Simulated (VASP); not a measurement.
# RuRh (C2) in VASP: a series of runs

RuRh is run at these levels: PBEsol; tasks: single point.

Program: VASP 6.6.1. These are calculated values, not measurements. Logs are shortened: lines on timing, memory, paths and dates and some standing lists are left out, and cuts for length are marked.

### Step 1. The cell of the first run

The structure is monoclinic, space group C2 (No. 5). The conventional cell has a = 2.689 Å, b = 4.658 Å, c = 4.290 Å, α = 90.00°, β = 93.43°, γ = 90.00°. Ru (site symmetry 2) has 6 Rh at 2.59 to 2.72 Å and 6 Ru at 2.69 Å within 3.4 Å. Rh (site symmetry 2) has 6 Ru at 2.59 to 2.72 Å and 6 Rh at 2.69 Å within 3.4 Å.

### Step 2. Single point, PBEsol (shear of c along a, cell held: +6.0 %, then relaxed in part)

File INCAR:

```
PREC = Accurate
ENCUT = 520
EDIFF = 1E-6
ISMEAR = 0
SIGMA = 0.1
LREAL = False
LASPH = True
NELM = 80
ALGO = Fast
ISIF = 2
LWAVE = False
LCHARG = False
GGA = PS
NBANDS = 22
```

File KPOINTS:

```
Automatic mesh
0
Gamma
  18 18 10
```

File POSCAR:

```
RuRh
1.0
    2.6890289360      0.0000000000      0.0000000000
   -1.3445144680      2.3287673701      0.0000000000
    0.2569458680      0.0000000000      4.2824311337
Ru Rh
1 1
Direct
   -0.0020438765     -0.0040877531      0.5000000000
    0.6687105432      0.3374210864      0.0000000000
```

Potentials or basis: VASP PAW PBE potentials, release 64 (Ru_pv, Rh_pv).

Started as:

```console
> cat potpaw_PBE.64/Ru_pv/POTCAR potpaw_PBE.64/Rh_pv/POTCAR > POTCAR
> mpirun -np 1 vasp_std > vasp.out
```

OUTCAR:

```text
PREC = Accurate
   ENCUT = 520
   EDIFF = 1E-6
   ISMEAR = 0
   LREAL = False
   LASPH = True
   NELM = 80
   ISIF = 2
   GGA = PS

 ion  position               nearest neighbor table
   1  0.998  0.996  0.500-   2 2.59   2 2.59   2 2.64   2 2.64   2 2.72   2 2.72
   2  0.669  0.337  0.000-   1 2.59   1 2.59   1 2.64   1 2.64   1 2.72   1 2.72

  LATTYP: Found a base centered monoclinic cell.
 ALAT       =     2.6890289360
 B/A-ratio  =     1.7320508076
 C/A-ratio  =     1.5954207585
 COS(beta)  =    -0.0598922907

  Lattice vectors:

 A1 = (  -1.3445144680,   2.3287673701,   0.0000000000)
 A2 = (  -1.3445144680,  -2.3287673701,   0.0000000000)
 A3 = (   0.2569458680,   0.0000000000,   4.2824311337)

Analysis of symmetry for initial positions (statically):
=====================================================================
 Subroutine PRICEL returns:
 Original cell was already a primitive cell.

 Routine SETGRP: Setting up the symmetry group for a
 base centered monoclinic supercell.

 Subroutine GETGRP returns: Found  2 space group operations
 (whereof  2 operations were pure point group operations)
 out of a pool of  4 trial point group operations.

The static configuration has the point symmetry C_2 .

Analysis of symmetry for dynamics (positions and initial velocities):
=====================================================================
 Subroutine PRICEL returns:
 Original cell was already a primitive cell.

 Routine SETGRP: Setting up the symmetry group for a
 base centered monoclinic supercell.

 Subroutine GETGRP returns: Found  2 space group operations
 (whereof  2 operations were pure point group operations)
 out of a pool of  4 trial point group operations.

The dynamic configuration has the point symmetry C_2 .

 Subroutine INISYM returns: Found  2 space group operations
 (whereof  2 operations are pure point group operations),
 and found     1 'primitive' translations

----------------------------------------------------------------------------------------

                                     Primitive cell

  volume of cell :      26.8171

  direct lattice vectors                    reciprocal lattice vectors
     2.689028936  0.000000000  0.000000000     0.371881458  0.214705860 -0.022312887
    -1.344514468  2.328767370  0.000000000     0.000000000  0.429411719  0.000000000
     0.256945868  0.000000000  4.282431134     0.000000000  0.000000000  0.233512220

  length of vectors
     2.689028936  2.689028936  4.290132585     0.429991034  0.429411719  0.233512220

  position of ions in fractional coordinates (direct lattice)
     0.997956124  0.995912247  0.500000000
     0.668710543  0.337421086  0.000000000

  ion indices of the primitive-cell ions
   primitive index   ion index
                 1           1
                 2           2

----------------------------------------------------------------------------------------

 KPOINTS: Automatic mesh

Automatic generation of k-mesh.
 Grid dimensions read from file:
 generate k-points for:   18   18   10

 Generating k-lattice:

  Cartesian coordinates                     Fractional coordinates (reciprocal lattice)
     0.020660081  0.011928103 -0.001239605     0.055555556  0.000000000  0.000000000
     0.000000000  0.023856207  0.000000000     0.000000000  0.055555556  0.000000000
     0.000000000  0.000000000  0.023351222     0.000000000  0.000000000  0.100000000

  Length of vectors
     0.023888391  0.023856207  0.023351222

  Shift w.r.t. Gamma in fractional coordinates (k-lattice)
     0.000000000  0.000000000  0.000000000

 Subroutine IBZKPT returns following result:
 ===========================================

 Found    866 irreducible k-points:

 Following reciprocal coordinates:
            Coordinates               Weight
  0.000000  0.000000  0.000000      1.000000
  0.055556  0.000000  0.000000      4.000000
  0.111111  0.000000  0.000000      4.000000
  0.166667  0.000000 -0.000000      4.000000
  0.222222  0.000000  0.000000      4.000000
  0.277778 -0.000000 -0.000000      4.000000
[... 16 lines left out ...]
 -0.333333  0.055556  0.000000      4.000000
 -0.277778  0.055556  0.000000      4.000000
 [... further k-points ...]
   k-points           NKPTS =    866   k-points in BZ     NKDIM =    866   number of bands    NBANDS=     22
   number of dos      NEDOS =    301   number of ions     NIONS =      2
   total plane-waves  NPLWV =  12800
   dimension x,y,z NGX =    20 NGY =   20 NGZ =   32
   dimension x,y,z NGXF=    40 NGYF=   40 NGZF=   64
   ions per type =               1   1
   NGX,Y,Z   is equivalent  to a cutoff of  12.36, 12.36, 12.40 a.u.
   NGXF,Y,Z  is equivalent  to a cutoff of  24.73, 24.73, 24.80 a.u.
 SYSTEM =  unknown system
   PREC   = accura    normal or accurate (medium, high low for compatibility)
   ISTART =      0    job   : 0-new  1-cont  2-samecut
   ICHARG =      2    charge: 1-file 2-atom 10-const
   ISPIN  =      1    spin polarized calculation?
   LNONCOLLINEAR =      F non collinear calculations
   LSORBIT =      F    spin-orbit coupling
   LASPH  =      T    aspherical Exc in radial PAW
   ENCUT  =  520.0 eV  38.22 Ry    6.18 a.u.   5.00  5.00  7.98*2*pi/ulx,y,z
   NELM   =     80;   NELMIN=  2; NELMDL= -5     # of ELM steps
   EDIFF  = 0.1E-05   stopping-criterion for ELM
   LREAL  =      F    real-space projection
   EDIFFG = 0.1E-04   stopping-criterion for IOM
   NSW    =      0    number of steps for IOM
   IBRION =     -1    ionic relax: 0-MD 1-quasi-New 2-CG
   NFREE  =      0    steps in history (QN), initial steepest desc. (CG)
   ISIF   =      2    stress and relaxation
   ISYM   =      2    0-nonsym 1-usesym 2-fastsym
   POTIM  = 0.5000    time-step for ionic-motion
   TEBEG  =    0.0;   TEEND  =   0.0 temperature during run
   PSTRESS=    0.0 pullay stress
   NELECT =      29.0000    total number of electrons
   NUPDOWN=      -1.0000    fix difference up-down
   EMIN   =  10.00;   EMAX   =-10.00  energy-range for DOS
   EFERMI =   0.00;   METHOD = LEGACY
   ISMEAR =     0;   SIGMA  =   0.10  broadening in eV -4-tet -1-fermi 0-gaus
   EFERMI_NEDOS =   21; number of points for ismear=-14 and -15
   IALGO  =     68    algorithm
   IMIX   =      4    mixing-type and parameters
     AMIX     =   0.40;   BMIX     =  1.00
     AMIX_MAG =   1.60;   BMIX_MAG =  1.00
  volume/ion in A,a.u.               =      13.41        90.49
  Fermi-wavevector in a.u.,A,eV,Ry     =   1.680365  3.175429 38.417750  2.823625
  Thomas-Fermi vector in A             =   2.764112
   LORBIT       =      0    0 simple, 1 ext, 2 COOP (PROOUT), +10 PAW based schemes
   GGA     = PS    functional components
   LHFCALC =     F    Hartree Fock is set to
   AEXX    =    0.0000 exact exchange contribution
   IVDW    =     0    specifies the selected vdW correction
   LEPSILON=     F    determine dielectric tensor
   LRPA    =     F    only Hartree local field effects (RPA)
 non-spin polarized calculation
 RMM-DIIS sequential band-by-band and
 Gauss-broadening in eV      SIGMA  =   0.10
  energy-cutoff  :      520.00
  volume of cell :       26.82
 maximum number of plane-waves:       741
   NGX =  9   NGY =  9   NGZ = 15

 number of electron      28.9999997 magnetization

 Free energy of the ion-electron system (eV)
  ---------------------------------------------------
  ext. energy  EPLUGINS =         0.00000000
  ---------------------------------------------------
  free energy    TOTEN  =       -18.22927551 eV

  energy without entropy =      -18.21931230  energy(sigma->0) =      -18.22429391

 E-fermi :  12.7362     XC(G=0): -14.3694

 val. band max:       12.7352217270   @ k =  -0.3889   0.0000   0.4000
 cond. band min:      12.7368448588   @ k =   0.2222   0.3333   0.0000
 fundamental gap:      0.0016231318
 Fermi energy:        12.7362232630

 k-point     1 :       0.0000    0.0000    0.0000
  band No.  band energies     occupation
      1     -34.4014      2.00000
      2     -33.9225      2.00000
      3     -33.9125      2.00000
      4     -30.3751      2.00000
      5     -29.9283      2.00000
      6     -29.9227      2.00000
[... 14 lines left out ...]
     21      27.9557      0.00000
     22      30.4962      0.00000

 k-point     2 :       0.0556    0.0000    0.0000
  band No.  band energies     occupation
      1     -34.3976      2.00000
      2     -33.9343      2.00000
      3     -33.9223      2.00000
      4     -30.3737      2.00000
      5     -29.9491      2.00000
      6     -29.9322      2.00000
[... 14 lines left out ...]
     21      28.1423      0.00000
     22      30.6333      0.00000

 k-point     3 :       0.1111    0.0000    0.0000
  band No.  band energies     occupation
      1     -34.3868      2.00000
      2     -33.9827      2.00000
      3     -33.9358      2.00000
      4     -30.3699      2.00000
      5     -30.0193      2.00000
      6     -29.9486      2.00000
[... 14 lines left out ...]
     21      28.5937      0.00000
     22      30.9657      0.00000

 k-point     4 :       0.1667    0.0000   -0.0000
  band No.  band energies     occupation
      1     -34.3704      2.00000
      2     -34.0582      2.00000
      3     -33.9545      2.00000
      4     -30.3643      2.00000
      5     -30.1261      2.00000
      6     -29.9734      2.00000
[... 14 lines left out ...]
     21      28.7019      0.00000
     22      31.1147      0.00000

 k-point     5 :       0.2222    0.0000    0.0000
  band No.  band energies     occupation
      1     -34.3511      2.00000
      2     -34.1494      2.00000
      3     -33.9771      2.00000
      4     -30.3591      2.00000
      5     -30.2537      2.00000
      6     -30.0036      2.00000
[... 14 lines left out ...]
     21      27.4971      0.00000
     22      30.2059      0.00000

 k-point     6 :       0.2778   -0.0000   -0.0000
  band No.  band energies     occupation
      1     -34.3348      2.00000
      2     -34.2413      2.00000
      3     -34.0010      2.00000
      4     -30.4016      2.00000
      5     -30.3394      2.00000
      6     -30.0356      2.00000
[... 14 lines left out ...]
     21      25.6701      0.00000
     22      29.0798      0.00000

 k-point     7 :       0.3333    0.0000    0.0000
  band No.  band energies     occupation
      1     -34.3583      2.00000
      2     -34.2880      2.00000
      3     -34.0233      2.00000
      4     -30.5227      2.00000
      5     -30.3371      2.00000
      6     -30.0654      2.00000
[... 324 lines left out ...]
      6     -30.1249      2.00000
[... 14 lines left out ...]
     21      24.5492      0.00000
     22      25.3673      0.00000

 k-point    21 :      -0.4444    0.0556    0.0000
  band No.  band energies     occupation
      1     -34.4449      2.00000
      2     -34.2736      2.00000
      3     -34.0590      2.00000
      4     -30.6554      2.00000
      5     -30.3289      2.00000
      6     -30.1136      2.00000
[... 14 lines left out ...]
     21      23.9710      0.00000
     22      25.8766      0.00000

 k-point    22 :      -0.3889    0.0556    0.0000
  band No.  band energies     occupation
      1     -34.3893      2.00000
      2     -34.2834      2.00000
      3     -34.0433      2.00000
      4     -30.5737      2.00000
      5     -30.3335      2.00000
      6     -30.0922      2.00000
[... 14 lines left out ...]
     21      23.4824      0.00000
     22      26.7890      0.00000

 k-point    23 :      -0.3333    0.0556    0.0000
  band No.  band energies     occupation
      1     -34.3368      2.00000
      2     -34.2736      2.00000
      3     -34.0219      2.00000
      4     -30.4636      2.00000
      5     -30.3385      2.00000
      6     -30.0632      2.00000
[... 14 lines left out ...]
     21      24.7240      0.00000
     22      27.9501      0.00000

 k-point    24 :      -0.2778    0.0556    0.0000
  band No.  band energies     occupation
      1     -34.3407      2.00000
      2     -34.1981      2.00000
      3     -33.9974      2.00000
      4     -30.3642      2.00000
      5     -30.3167      2.00000
      6     -30.0299      2.00000
[... 14 lines left out ...]
     21      26.6109      0.00000
     22      29.2115      0.00000

 [... further k-points ...]
[... 5 lines left out ...]
  --------------------------------------------------------------------------------------
  -------------------------------------------------------------------------------------
  Total       -0.0298060     -0.0513131      0.2717108      0.0000000      0.0000000     -1.1427649
  in kB       -1.7807444     -3.0656806     16.2332528      0.0000000      0.0000000    -68.2740258
  external PRESSURE =       3.7956093 kB  Pullay stress =       0.0000000 kB

 VOLUME and BASIS-vectors are now :
 -----------------------------------------------------------------------------
  energy-cutoff  :      520.00
  volume of cell :       26.82
      direct lattice vectors                 reciprocal lattice vectors
     2.689028936  0.000000000  0.000000000     0.371881458  0.214705860 -0.022312887
    -1.344514468  2.328767370  0.000000000     0.000000000  0.429411719  0.000000000
     0.256945868  0.000000000  4.282431134     0.000000000  0.000000000  0.233512220

 POSITION                                       TOTAL-FORCE (eV/Angst)
 -----------------------------------------------------------------------------------
      1.47299      2.31925      2.14122        -0.000000      0.000235      0.000000
      1.34451      0.78578      0.00000         0.000000     -0.000235      0.000000
 -----------------------------------------------------------------------------------
    total drift:                               -0.000001     -0.000186     -0.000000

  FREE ENERGIE OF THE ION-ELECTRON SYSTEM (eV)
  ---------------------------------------------------
  free  energy   TOTEN  =       -18.2292755074 eV

  energy  without entropy=      -18.2193123031  energy(sigma->0) =      -18.22429391
```

Wall time 12 min (1 thread of Intel Xeon 8259CL, shared host); peak memory 0.55 GiB.

Results:

| Item | Value |
| --- | --- |
| Free energy | -18.2293 eV |
| Pressure | 0.4 GPa |
| Band gap on the k mesh | zero (an odd number of electrons rules out a gap without spin polarisation) |

Levels at points of the mesh, in eV from the Fermi level:
```csv
k point,band 12,band 13,band 14,band 15,band 16,band 17
"(0.00, 0.00, 0.00)",-2.29,-2.23,-1.99,-1.80,0.56,0.69
"(0.50, 0.00, 0.00)",-2.23,-1.84,0.40,1.24,1.67,3.40
"(0.00, 0.50, 0.00)",-2.32,-1.88,0.39,1.17,1.67,3.48
"(0.00, 0.00, 0.50)",-3.01,-2.91,-2.87,-0.51,-0.49,0.40
"(0.50, 0.00, 0.50)",-1.15,-0.41,0.15,0.48,1.68,2.68
"(0.00, 0.50, 0.50)",-1.15,-0.27,0.25,0.50,1.67,2.66
```

Caveat: the cell differs from its parent crystal (shear of c along a, cell held: +6.0 %, then relaxed in part); the PAW data sets were made with another functional, which shifts forces and pressure a little.

### Step 3. Single point, PBEsol (shear of c along a, cell held: +9.0 %, then relaxed in part)

File INCAR:

```
ALGO     = Fast           # electronic algorithm
EDIFF    = 1E-6           # SCF threshold, eV
ENCUT    = 520            # plane-wave cutoff, eV
GGA      = PS             # functional
ISIF     = 2              # what is computed and relaxed
ISMEAR   = 0              # smearing method
LASPH    = True           # aspherical terms in the spheres
LCHARG   = False          # write CHGCAR
LREAL    = False          # projectors in reciprocal space
LWAVE    = False          # write WAVECAR
NBANDS   = 22             # bands
NELM     = 100            # most SCF steps
PREC     = Accurate       # precision mode
SIGMA    = 0.1            # smearing width, eV
```

File KPOINTS:

```
k-points
0
Gamma
  18 18 10
```

File POSCAR:

```
RuRh
1.0
    2.6890289360      0.0000000000      0.0000000000
   -1.3445144680      2.3287673701      0.0000000000
    0.3854188020      0.0000000000      4.2824311337
Ru Rh
1 1
Direct
   -0.0042215668     -0.0084431336      0.5000000000
    0.6708882335      0.3417764669      0.0000000000
```

Potentials or basis: VASP PAW PBE potentials, release 64 (Ru_pv, Rh_pv).

Started as:

```console
> cat potpaw_PBE.64/Ru_pv/POTCAR potpaw_PBE.64/Rh_pv/POTCAR > POTCAR
> mpirun -np 1 vasp_std > vasp.out
```

Run time: 12 min. Hardware: 1 thread of Intel Xeon 8259CL, shared host; peak memory 0.56 GiB.

It converged, with:

```yaml
Free_energy: -18.1872 eV
Pressure: 1.3 GPa
Band_gap_on_the_k_mesh: zero (an odd number of electrons rules out a gap without spin polarisation)
```

Stress tensor (GPa, compression positive):
```
 0.12  0.00 -9.83
 0.00 -0.13  0.00
-9.83  0.00  3.95
```

Levels at points of the mesh, in eV from the Fermi level:
```csv
k point,band 11,band 12,band 13,band 14,band 15,band 16,band 17,band 18
"(0.00, 0.00, 0.00)",-3.11,-2.30,-2.18,-2.00,-1.63,0.49,0.75,0.88
"(0.50, 0.00, 0.00)",-2.68,-2.15,-1.68,0.42,1.25,1.70,3.40,5.72
"(0.00, 0.50, 0.00)",-2.75,-2.35,-1.74,0.41,1.11,1.71,3.56,5.55
"(0.00, 0.00, 0.50)",-3.34,-2.97,-2.78,-2.74,-0.62,-0.59,0.51,0.53
"(0.50, 0.00, 0.50)",-1.99,-1.09,-0.45,0.12,0.49,1.72,2.68,3.46
"(0.00, 0.50, 0.50)",-1.92,-1.10,-0.17,0.31,0.56,1.70,2.62,2.98
```

Caveat: the cell differs from its parent crystal (shear of c along a, cell held: +9.0 %, then relaxed in part); the PAW data sets were made with another functional, which shifts forces and pressure a little.
